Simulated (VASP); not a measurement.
# Settings for MoS₂: transport in the constant relaxation-time approximation

MoS₂, R3m (no. 160), 3 atoms in the cell. PBE, Boltzmann transport, constant relaxation time; PAW potentials Mo_sv, S (PBE set). VASP 6.6.1.

Wanted: electron mobility at 300 K within 4 %; hole mobility at 300 K within 4 %; Seebeck coefficient under electron doping at 300 K within 3 %; Seebeck coefficient under hole doping at 300 K within 3 %.

POSCAR:
```
MoS2
1.0
    1.5800000000      0.9122134253      6.1500000000
   -1.5800000000      0.9122134253      6.1500000000
    0.0000000000     -1.8244268506      6.1500000000
Mo S
1 2
Direct
    0.0000000000      0.0000000000      0.0000000000
    0.4170000000      0.4170000000      0.4170000000
    0.2500000000      0.2500000000      0.2500000000
```

The series start from Dense mesh (KPOINTS_ELPH): 24x24x24; TRANSPORT_NEDOS and ELPH_FERMI_NEDOS together: 2001; Mesh of the SCF: 7x7x7; Cutoff ENCUT (eV): 420; ELPH_NBANDS: 8 empty; ELPH_ISMEAR: -24; PREC: Accurate; KPAR: 4. Each series keeps the choices made before it, and each single choice may use up half of a tolerance.

## Dense mesh (KPOINTS_ELPH)

| Dense mesh (KPOINTS_ELPH) | Electron mobility at 300 K (cm^2/(V s)) | Hole mobility at 300 K (cm^2/(V s)) | Seebeck coefficient under electron doping at 300 K (uV/K) | Seebeck coefficient under hole doping at 300 K (uV/K) | SCF iterations | Time (s) |
|---|---|---|---|---|---|---|
| 10x10x10 | 71.18 | 49.63 | -445.7 | 214.9 | 17 | 88 |
| 13x13x13 | 73.36 | 49.22 | -434 | 235.5 | 17 | 131 |
| 18x18x18 | 46.1 | 42.3 | -437.6 | 236.4 | 17 | 289 |
| 24x24x24 | 43.53 | 35.01 | -440.7 | 240.4 | 17 | 598 |
| 31x31x31 (reference) | 40.12 | 31.01 | -439.7 | 248.2 | 17 | 1326 |

Chosen: 31x31x31; the next looser run is off by more than half of the tolerance, so convergence isn't shown beyond this value.

## TRANSPORT_NEDOS and ELPH_FERMI_NEDOS together

| TRANSPORT_NEDOS and ELPH_FERMI_NEDOS together | Electron mobility at 300 K (cm^2/(V s)) | Hole mobility at 300 K (cm^2/(V s)) | Seebeck coefficient under electron doping at 300 K (uV/K) | Seebeck coefficient under hole doping at 300 K (uV/K) | SCF iterations | Time (s) |
|---|---|---|---|---|---|---|
| 51 | 40.78 | 31.04 | -431.9 | 246.7 | 17 | 1320 |
| 101 | 40.03 | 31.02 | -438.3 | 247.6 | 17 | 1290 |
| 201 | 40.12 | 31.01 | -439.2 | 248 | 17 | 1284 |
| 501 (reference) | 40.14 | 31.01 | -439.5 | 248.1 | 17 | 1258 |

Chosen: 101, the loosest value from which every tighter one stays within half of the tolerance.

A joint check of all choices isn't shown.

## The input

INCAR:
```
PREC = Accurate
ENCUT = 420
EDIFF = 1E-8
LREAL = F
LASPH = T
LWAVE = F
LCHARG = F
ALGO = Normal
NELM = 100
ISMEAR = 0
SIGMA = 0.01
EFERMI = MIDGAP
GGA = PE
ELPH_MODE = TRANSPORT
ELPH_SCATTERING_APPROX = CRTA
TRANSPORT_RELAXATION_TIME = 1E-14
ELPH_ISMEAR = -24
ELPH_SELFEN_TEMPS = 150 300 450 600
ELPH_SELFEN_CARRIER_DEN = -1e21 -1e20 -1e19 1e19 1e20 1e21
TRANSPORT_NEDOS = 101
ELPH_FERMI_NEDOS = 101
KPAR = 4
ELPH_NBANDS = 21
```

KPOINTS:
```
Automatic mesh
0
Gamma
  7 7 7
  0 0 0
```

KPOINTS_ELPH:
```
Automatic mesh
0
Gamma
  31 31 31
  0 0 0
```

Commands:
```
cat potpaw_PBE.64/Mo_sv/POTCAR potpaw_PBE.64/S/POTCAR > POTCAR
mpirun -np 4 vasp_std > vasp.out
```

Limits: Conductivity, mobility and heat conductivity scale with the typed relaxation time, here the same at all temperatures, so the change of scattering with temperature is missing; mobilities and Seebeck coefficients hold at 1e+19 electrons or 1e+19 holes per cm3, the lowest densities typed; the run on default settings misses them and stands at 2e+18 and 3e+17.

The chosen input took VASP 6.6.1 1290 s on 4 cores (Intel Xeon Platinum 8259CL @ 2.50GHz (Skylake/Cascade Lake)), a shared host.

## An input that fails: too few points on the energy grid

It runs to its end, but against the unchanged starting input it is off by 25 % in the electron mobility at 300 K, 1.4 % in the hole mobility at 300 K, 41 % in the Seebeck coefficient under electron doping at 300 K, 19 % in the Seebeck coefficient under hole doping at 300 K.

Changes against the starting input:
```
- TRANSPORT_NEDOS = 2001
- ELPH_FERMI_NEDOS = 2001
+ TRANSPORT_NEDOS = 5
+ ELPH_FERMI_NEDOS = 5
```
